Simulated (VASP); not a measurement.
# BeAu (P2_13) in VASP: notebook

The runs below take BeAu through single point, relaxation of cell and atoms, with PBEsol.

Program: VASP 6.6.1. These are calculated values, not measurements. Logs are shortened: lines on timing, memory, paths and dates and some standing lists are left out, and cuts for length are marked.

## Step 1: The cell of the first run

The structure is cubic, space group P2_13 (No. 198). The conventional cell has a = 4.659 Å, b = 4.659 Å, c = 4.659 Å, α = 90.00°, β = 90.00°, γ = 90.00°. Be (site symmetry 3) has 7 Au at 2.48 to 2.50 Å and 6 Be at 2.88 Å within 3.3 Å. Au (site symmetry 3) has 7 Be at 2.48 to 2.50 Å and 6 Au at 2.88 Å within 3.3 Å.

## Step 2: Single point, PBEsol

Contents of INCAR:

```
PREC = Accurate ; ENCUT = 520
EDIFF = 1E-6 ; ISMEAR = 0
SIGMA = 0.1 ; LREAL = F
LASPH = T ; NELM = 100
ALGO = Normal ; ISIF = 2
LWAVE = F ; LCHARG = T
GGA = PS ; LELF = T
LVHAR = T ; NBANDS = 36
```

Contents of KPOINTS:

```
regular mesh
0
Gamma
  8 8 8
```

Contents of POSCAR:

```
BeAu
1.0
    4.6586652300      0.0000000000      0.0000000000
    0.0000000000      4.6586652300      0.0000000000
    0.0000000000      0.0000000000      4.6586652300
Be Au
4 4
Direct
    0.8457780303      0.8457780303      0.8457780303
    0.6542219697      0.1542219697      0.3457780303
    0.3457780303      0.6542219697      0.1542219697
    0.1542219697      0.3457780303      0.6542219697
    0.1528828271      0.1528828271      0.1528828271
    0.3471171729      0.8471171729      0.6528828271
    0.6528828271      0.3471171729      0.8471171729
    0.8471171729      0.6528828271      0.3471171729
```

Potentials or basis: VASP PAW PBE potentials, release 64 (Be, Au).

Command:

```sh
cat potpaw_PBE.64/Be/POTCAR potpaw_PBE.64/Au/POTCAR > POTCAR
mpirun -np 1 vasp_std > vasp.out
```

OUTCAR:

```text
PREC = Accurate
   ENCUT = 520
   EDIFF = 1E-6
   ISMEAR = 0
   LREAL = F
   LASPH = T
   NELM = 100
   ISIF = 2
   GGA = PS

 ion  position               nearest neighbor table
   1  0.846  0.846  0.846-   5 2.48   6 2.49   7 2.49   8 2.49   7 2.50   8 2.50   6 2.50
   2  0.654  0.154  0.346-   6 2.48   5 2.49   7 2.49   8 2.49   8 2.50   5 2.50   7 2.50
   3  0.346  0.654  0.154-   7 2.48   5 2.49   8 2.49   6 2.49   6 2.50   5 2.50   8 2.50
   4  0.154  0.346  0.654-   8 2.48   5 2.49   6 2.49   7 2.49   7 2.50   5 2.50   6 2.50
   5  0.153  0.153  0.153-   1 2.48   2 2.49   3 2.49   4 2.49   3 2.50   4 2.50   2 2.50   6 2.88
                             7 2.88   8 2.88   6 2.88   8 2.88   7 2.88
   6  0.347  0.847  0.653-   2 2.48   1 2.49   4 2.49   3 2.49   3 2.50   1 2.50   4 2.50   8 2.88
                             5 2.88   5 2.88   7 2.88   7 2.88   8 2.88
   7  0.653  0.347  0.847-   3 2.48   1 2.49   2 2.49   4 2.49   4 2.50   1 2.50   2 2.50   8 2.88
                             5 2.88   8 2.88   6 2.88   6 2.88   5 2.88
   8  0.847  0.653  0.347-   4 2.48   1 2.49   3 2.49   2 2.49   2 2.50   1 2.50   3 2.50   7 2.88
                             5 2.88   7 2.88   5 2.88   6 2.88   6 2.88

  LATTYP: Found a simple cubic cell.
 ALAT       =     4.6586652300

  Lattice vectors:

 A1 = (   4.6586652300,   0.0000000000,   0.0000000000)
 A2 = (   0.0000000000,   4.6586652300,   0.0000000000)
 A3 = (   0.0000000000,   0.0000000000,   4.6586652300)

Analysis of symmetry for initial positions (statically):
=====================================================================
 Subroutine PRICEL returns:
 Original cell was already a primitive cell.

 Routine SETGRP: Setting up the symmetry group for a
 simple cubic supercell.

 Subroutine GETGRP returns: Found 12 space group operations
 (whereof  3 operations were pure point group operations)
 out of a pool of 48 trial point group operations.

The static configuration has the point symmetry C_3 .
 The point group associated with its full space group is T   .

Analysis of symmetry for dynamics (positions and initial velocities):
=====================================================================
 Subroutine PRICEL returns:
 Original cell was already a primitive cell.

 Routine SETGRP: Setting up the symmetry group for a
 simple cubic supercell.

 Subroutine GETGRP returns: Found 12 space group operations
 (whereof  3 operations were pure point group operations)
 out of a pool of 48 trial point group operations.

The dynamic configuration has the point symmetry C_3 .
 The point group associated with its full space group is T   .

 Subroutine INISYM returns: Found 12 space group operations
 (whereof  3 operations are pure point group operations),
 and found     1 'primitive' translations

----------------------------------------------------------------------------------------

                                     Primitive cell

  volume of cell :     101.1078

  direct lattice vectors                    reciprocal lattice vectors
     4.658665230  0.000000000  0.000000000     0.214653758  0.000000000  0.000000000
     0.000000000  4.658665230  0.000000000     0.000000000  0.214653758  0.000000000
     0.000000000  0.000000000  4.658665230     0.000000000  0.000000000  0.214653758

  length of vectors
     4.658665230  4.658665230  4.658665230     0.214653758  0.214653758  0.214653758

  position of ions in fractional coordinates (direct lattice)
     0.845778030  0.845778030  0.845778030
     0.654221970  0.154221970  0.345778030
     0.345778030  0.654221970  0.154221970
     0.154221970  0.345778030  0.654221970
     0.152882827  0.152882827  0.152882827
     0.347117173  0.847117173  0.652882827
     0.652882827  0.347117173  0.847117173
     0.847117173  0.652882827  0.347117173

  ion indices of the primitive-cell ions
   primitive index   ion index
                 1           1
                 2           2
                 3           3
                 4           4
                 5           5
                 6           6
                 7           7
                 8           8

----------------------------------------------------------------------------------------

 KPOINTS: regular mesh

Automatic generation of k-mesh.
 Grid dimensions read from file:
 generate k-points for:    8    8    8

 Generating k-lattice:

  Cartesian coordinates                     Fractional coordinates (reciprocal lattice)
     0.026831720  0.000000000  0.000000000     0.125000000  0.000000000  0.000000000
     0.000000000  0.026831720  0.000000000     0.000000000  0.125000000  0.000000000
     0.000000000  0.000000000  0.026831720     0.000000000  0.000000000  0.125000000

  Length of vectors
     0.026831720  0.026831720  0.026831720

  Shift w.r.t. Gamma in fractional coordinates (k-lattice)
     0.000000000  0.000000000  0.000000000

 Subroutine IBZKPT returns following result:
 ===========================================

 Found     45 irreducible k-points:

 Following reciprocal coordinates:
            Coordinates               Weight
  0.000000  0.000000  0.000000      1.000000
  0.125000  0.000000  0.000000      6.000000
  0.250000  0.000000  0.000000      6.000000
  0.375000  0.000000  0.000000      6.000000
  0.500000  0.000000  0.000000      3.000000
  0.125000  0.125000  0.000000     12.000000
[... 16 lines left out ...]
  0.250000  0.125000  0.125000     24.000000
  0.375000  0.125000  0.125000     24.000000
 [... further k-points ...]
   k-points           NKPTS =     45   k-points in BZ     NKDIM =     45   number of bands    NBANDS=     36
   number of dos      NEDOS =    301   number of ions     NIONS =      8
   total plane-waves  NPLWV =  46656
   dimension x,y,z NGX =    36 NGY =   36 NGZ =   36
   dimension x,y,z NGXF=    72 NGYF=   72 NGZF=   72
   ions per type =               4   4
   NGX,Y,Z   is equivalent  to a cutoff of  12.85, 12.85, 12.85 a.u.
   NGXF,Y,Z  is equivalent  to a cutoff of  25.69, 25.69, 25.69 a.u.
 SYSTEM =  unknown system
   PREC   = accura    normal or accurate (medium, high low for compatibility)
   ISTART =      0    job   : 0-new  1-cont  2-samecut
   ICHARG =      2    charge: 1-file 2-atom 10-const
   ISPIN  =      1    spin polarized calculation?
   LNONCOLLINEAR =      F non collinear calculations
   LSORBIT =      F    spin-orbit coupling
   LASPH  =      T    aspherical Exc in radial PAW
   ENCUT  =  520.0 eV  38.22 Ry    6.18 a.u.   8.66  8.66  8.66*2*pi/ulx,y,z
   NELM   =    100;   NELMIN=  2; NELMDL= -5     # of ELM steps
   EDIFF  = 0.1E-05   stopping-criterion for ELM
   LREAL  =      F    real-space projection
   EDIFFG = 0.1E-04   stopping-criterion for IOM
   NSW    =      0    number of steps for IOM
   IBRION =     -1    ionic relax: 0-MD 1-quasi-New 2-CG
   NFREE  =      0    steps in history (QN), initial steepest desc. (CG)
   ISIF   =      2    stress and relaxation
   ISYM   =      2    0-nonsym 1-usesym 2-fastsym
   POTIM  = 0.5000    time-step for ionic-motion
   TEBEG  =    0.0;   TEEND  =   0.0 temperature during run
   PSTRESS=    0.0 pullay stress
   NELECT =      52.0000    total number of electrons
   NUPDOWN=      -1.0000    fix difference up-down
   EMIN   =  10.00;   EMAX   =-10.00  energy-range for DOS
   EFERMI =   0.00;   METHOD = LEGACY
   ISMEAR =     0;   SIGMA  =   0.10  broadening in eV -4-tet -1-fermi 0-gaus
   EFERMI_NEDOS =   21; number of points for ismear=-14 and -15
   IALGO  =     38    algorithm
   IMIX   =      4    mixing-type and parameters
     AMIX     =   0.40;   BMIX     =  1.00
     AMIX_MAG =   1.60;   BMIX_MAG =  1.00
  volume/ion in A,a.u.               =      12.64        85.29
  Fermi-wavevector in a.u.,A,eV,Ry     =   1.311639  2.478639 23.407433  1.720398
  Thomas-Fermi vector in A             =   2.442087
   LORBIT       =      0    0 simple, 1 ext, 2 COOP (PROOUT), +10 PAW based schemes
   GGA     = PS    functional components
   LHFCALC =     F    Hartree Fock is set to
   AEXX    =    0.0000 exact exchange contribution
   IVDW    =     0    specifies the selected vdW correction
   LEPSILON=     F    determine dielectric tensor
   LRPA    =     F    only Hartree local field effects (RPA)
 non-spin polarized calculation
 Gauss-broadening in eV      SIGMA  =   0.10
  energy-cutoff  :      520.00
  volume of cell :      101.11
 maximum number of plane-waves:      2800
   NGX = 17   NGY = 17   NGZ = 17

 number of electron      51.9999987 magnetization

 Free energy of the ion-electron system (eV)
  ---------------------------------------------------
  ext. energy  EPLUGINS =         0.00000000
  ---------------------------------------------------
  free energy    TOTEN  =       -33.35136113 eV

  energy without entropy =      -33.34302275  energy(sigma->0) =      -33.34719194

 E-fermi :   9.0063     XC(G=0): -12.0947

 val. band max:        8.9929086760   @ k =   0.1250   0.1250   0.0000
 cond. band min:       9.0355323955   @ k =   0.3750   0.3750   0.2500
 fundamental gap:      0.0426237196
 Fermi energy:         9.0062769497

 k-point     1 :       0.0000    0.0000    0.0000
  band No.  band energies     occupation
      1      -1.8830      2.00000
      2       1.6029      2.00000
      3       1.6029      2.00000
      4       1.6029      2.00000
      5       2.3267      2.00000
      6       2.3267      2.00000
[... 28 lines left out ...]
     35      14.4780      0.00000
     36      15.2526      0.00000

 k-point     2 :       0.1250    0.0000    0.0000
  band No.  band energies     occupation
      1      -1.7656      2.00000
      2       1.5201      2.00000
      3       1.6038      2.00000
      4       1.6106      2.00000
      5       2.2463      2.00000
      6       2.2753      2.00000
[... 28 lines left out ...]
     35      14.8542      0.00000
     36      15.3173      0.00000

 k-point     3 :       0.2500    0.0000    0.0000
  band No.  band energies     occupation
      1      -1.4188      2.00000
      2       1.2552      2.00000
      3       1.5818      2.00000
      4       1.5916      2.00000
      5       2.0581      2.00000
      6       2.2034      2.00000
[... 28 lines left out ...]
     35      14.9404      0.00000
     36      15.9033      0.00000

 k-point     4 :       0.3750    0.0000    0.0000
  band No.  band energies     occupation
      1      -0.8610      2.00000
      2       0.6483      2.00000
      3       1.5375      2.00000
      4       1.5572      2.00000
      5       2.0134      2.00000
      6       2.1869      2.00000
[... 28 lines left out ...]
     35      15.1242      0.00000
     36      16.0816      0.00000

 k-point     5 :       0.5000    0.0000    0.0000
  band No.  band energies     occupation
      1      -0.1360      2.00000
      2      -0.1360      2.00000
      3       1.5249      2.00000
      4       1.5249      2.00000
      5       2.1076      2.00000
      6       2.1076      2.00000
[... 655 lines left out ...]
 k-point    22 :       0.1250    0.1250    0.1250
  band No.  band energies     occupation
      1      -1.5364      2.00000
      2       1.5051      2.00000
      3       1.5293      2.00000
      4       1.5805      2.00000
      5       2.2761      2.00000
      6       2.2877      2.00000
[... 28 lines left out ...]
     35      14.8462      0.00000
     36      15.0259      0.00000

 k-point    23 :       0.2500    0.1250    0.1250
  band No.  band energies     occupation
      1      -1.2012      2.00000
      2       1.2814      2.00000
      3       1.5173      2.00000
      4       1.6008      2.00000
      5       2.0958      2.00000
      6       2.2930      2.00000
[... 28 lines left out ...]
     35      15.1096      0.00000
     36      15.5728      0.00000

 k-point    24 :       0.3750    0.1250    0.1250
  band No.  band energies     occupation
      1      -0.6663      2.00000
      2       0.7383      2.00000
      3       1.5255      2.00000
      4       1.6015      2.00000
      5       2.0231      2.00000
      6       2.1752      2.00000
[... 28 lines left out ...]
     35      15.1689      0.00000
     36      16.2701      0.00000

 [... further k-points ...]

------------------------ aborting loop because EDIFF is reached ----------------------------------------

  FORCE on cell =-STRESS in cart. coord.  units (eV):
  Direction    XX          YY          ZZ          XY          YZ          ZX
  --------------------------------------------------------------------------------------
  -------------------------------------------------------------------------------------
  Total       -0.1207888     -0.1207888     -0.1207888      0.0000000     -0.0000000      0.0000000
  in kB       -1.9140472     -1.9140472     -1.9140472      0.0000000     -0.0000000      0.0000000
  external PRESSURE =      -1.9140472 kB  Pullay stress =       0.0000000 kB

 VOLUME and BASIS-vectors are now :
 -----------------------------------------------------------------------------
  energy-cutoff  :      520.00
  volume of cell :      101.11
      direct lattice vectors                 reciprocal lattice vectors
     4.658665230  0.000000000  0.000000000     0.214653758  0.000000000  0.000000000
     0.000000000  4.658665230  0.000000000     0.000000000  0.214653758  0.000000000
     0.000000000  0.000000000  4.658665230     0.000000000  0.000000000  0.214653758

 POSITION                                       TOTAL-FORCE (eV/Angst)
 -----------------------------------------------------------------------------------
      3.94020      3.94020      3.94020         0.000654      0.000654      0.000654
      3.04780      0.71847      1.61086        -0.000654     -0.000654      0.000654
      1.61086      3.04780      0.71847         0.000654     -0.000654     -0.000654
      0.71847      1.61086      3.04780        -0.000654      0.000654     -0.000654
      0.71223      0.71223      0.71223         0.002454      0.002454      0.002454
      1.61710      3.94644      3.04156        -0.002454     -0.002454      0.002454
      3.04156      1.61710      3.94644         0.002454     -0.002454     -0.002454
      3.94644      3.04156      1.61710        -0.002454      0.002454     -0.002454
 -----------------------------------------------------------------------------------
    total drift:                               -0.000000     -0.000000     -0.000000

  FREE ENERGIE OF THE ION-ELECTRON SYSTEM (eV)
  ---------------------------------------------------
  free  energy   TOTEN  =       -33.3513611346 eV

  energy  without entropy=      -33.3430227488  energy(sigma->0) =      -33.34719194
```

Run time: 61 s. Hardware: 1 thread of Intel Xeon 6975P-C (Granite Rapids), shared host; peak memory 0.28 GiB.

What came out:

| Item | Value |
| --- | --- |
| Free energy | -33.3514 eV |
| Pressure | -0.2 GPa |
| Largest force | 0.004 eV/Å |
| Band gap on the k mesh | zero (bands 26 and 27 overlap by 1.99 eV) |

Forces in eV/Å, atoms in the order of the input:
```
Be   0.001  0.001  0.001
Be  -0.001 -0.001  0.001
Be   0.001 -0.001 -0.001
Be  -0.001  0.001 -0.001
Au   0.002  0.002  0.002
Au  -0.002 -0.002  0.002
Au   0.002 -0.002 -0.002
Au  -0.002  0.002 -0.002
```

Caveat: the PAW data sets were made with another functional, which shifts forces and pressure a little; spin-orbit coupling is left out, which moves the levels of the heavy elements.

(Part 1 of 2 ends here.)
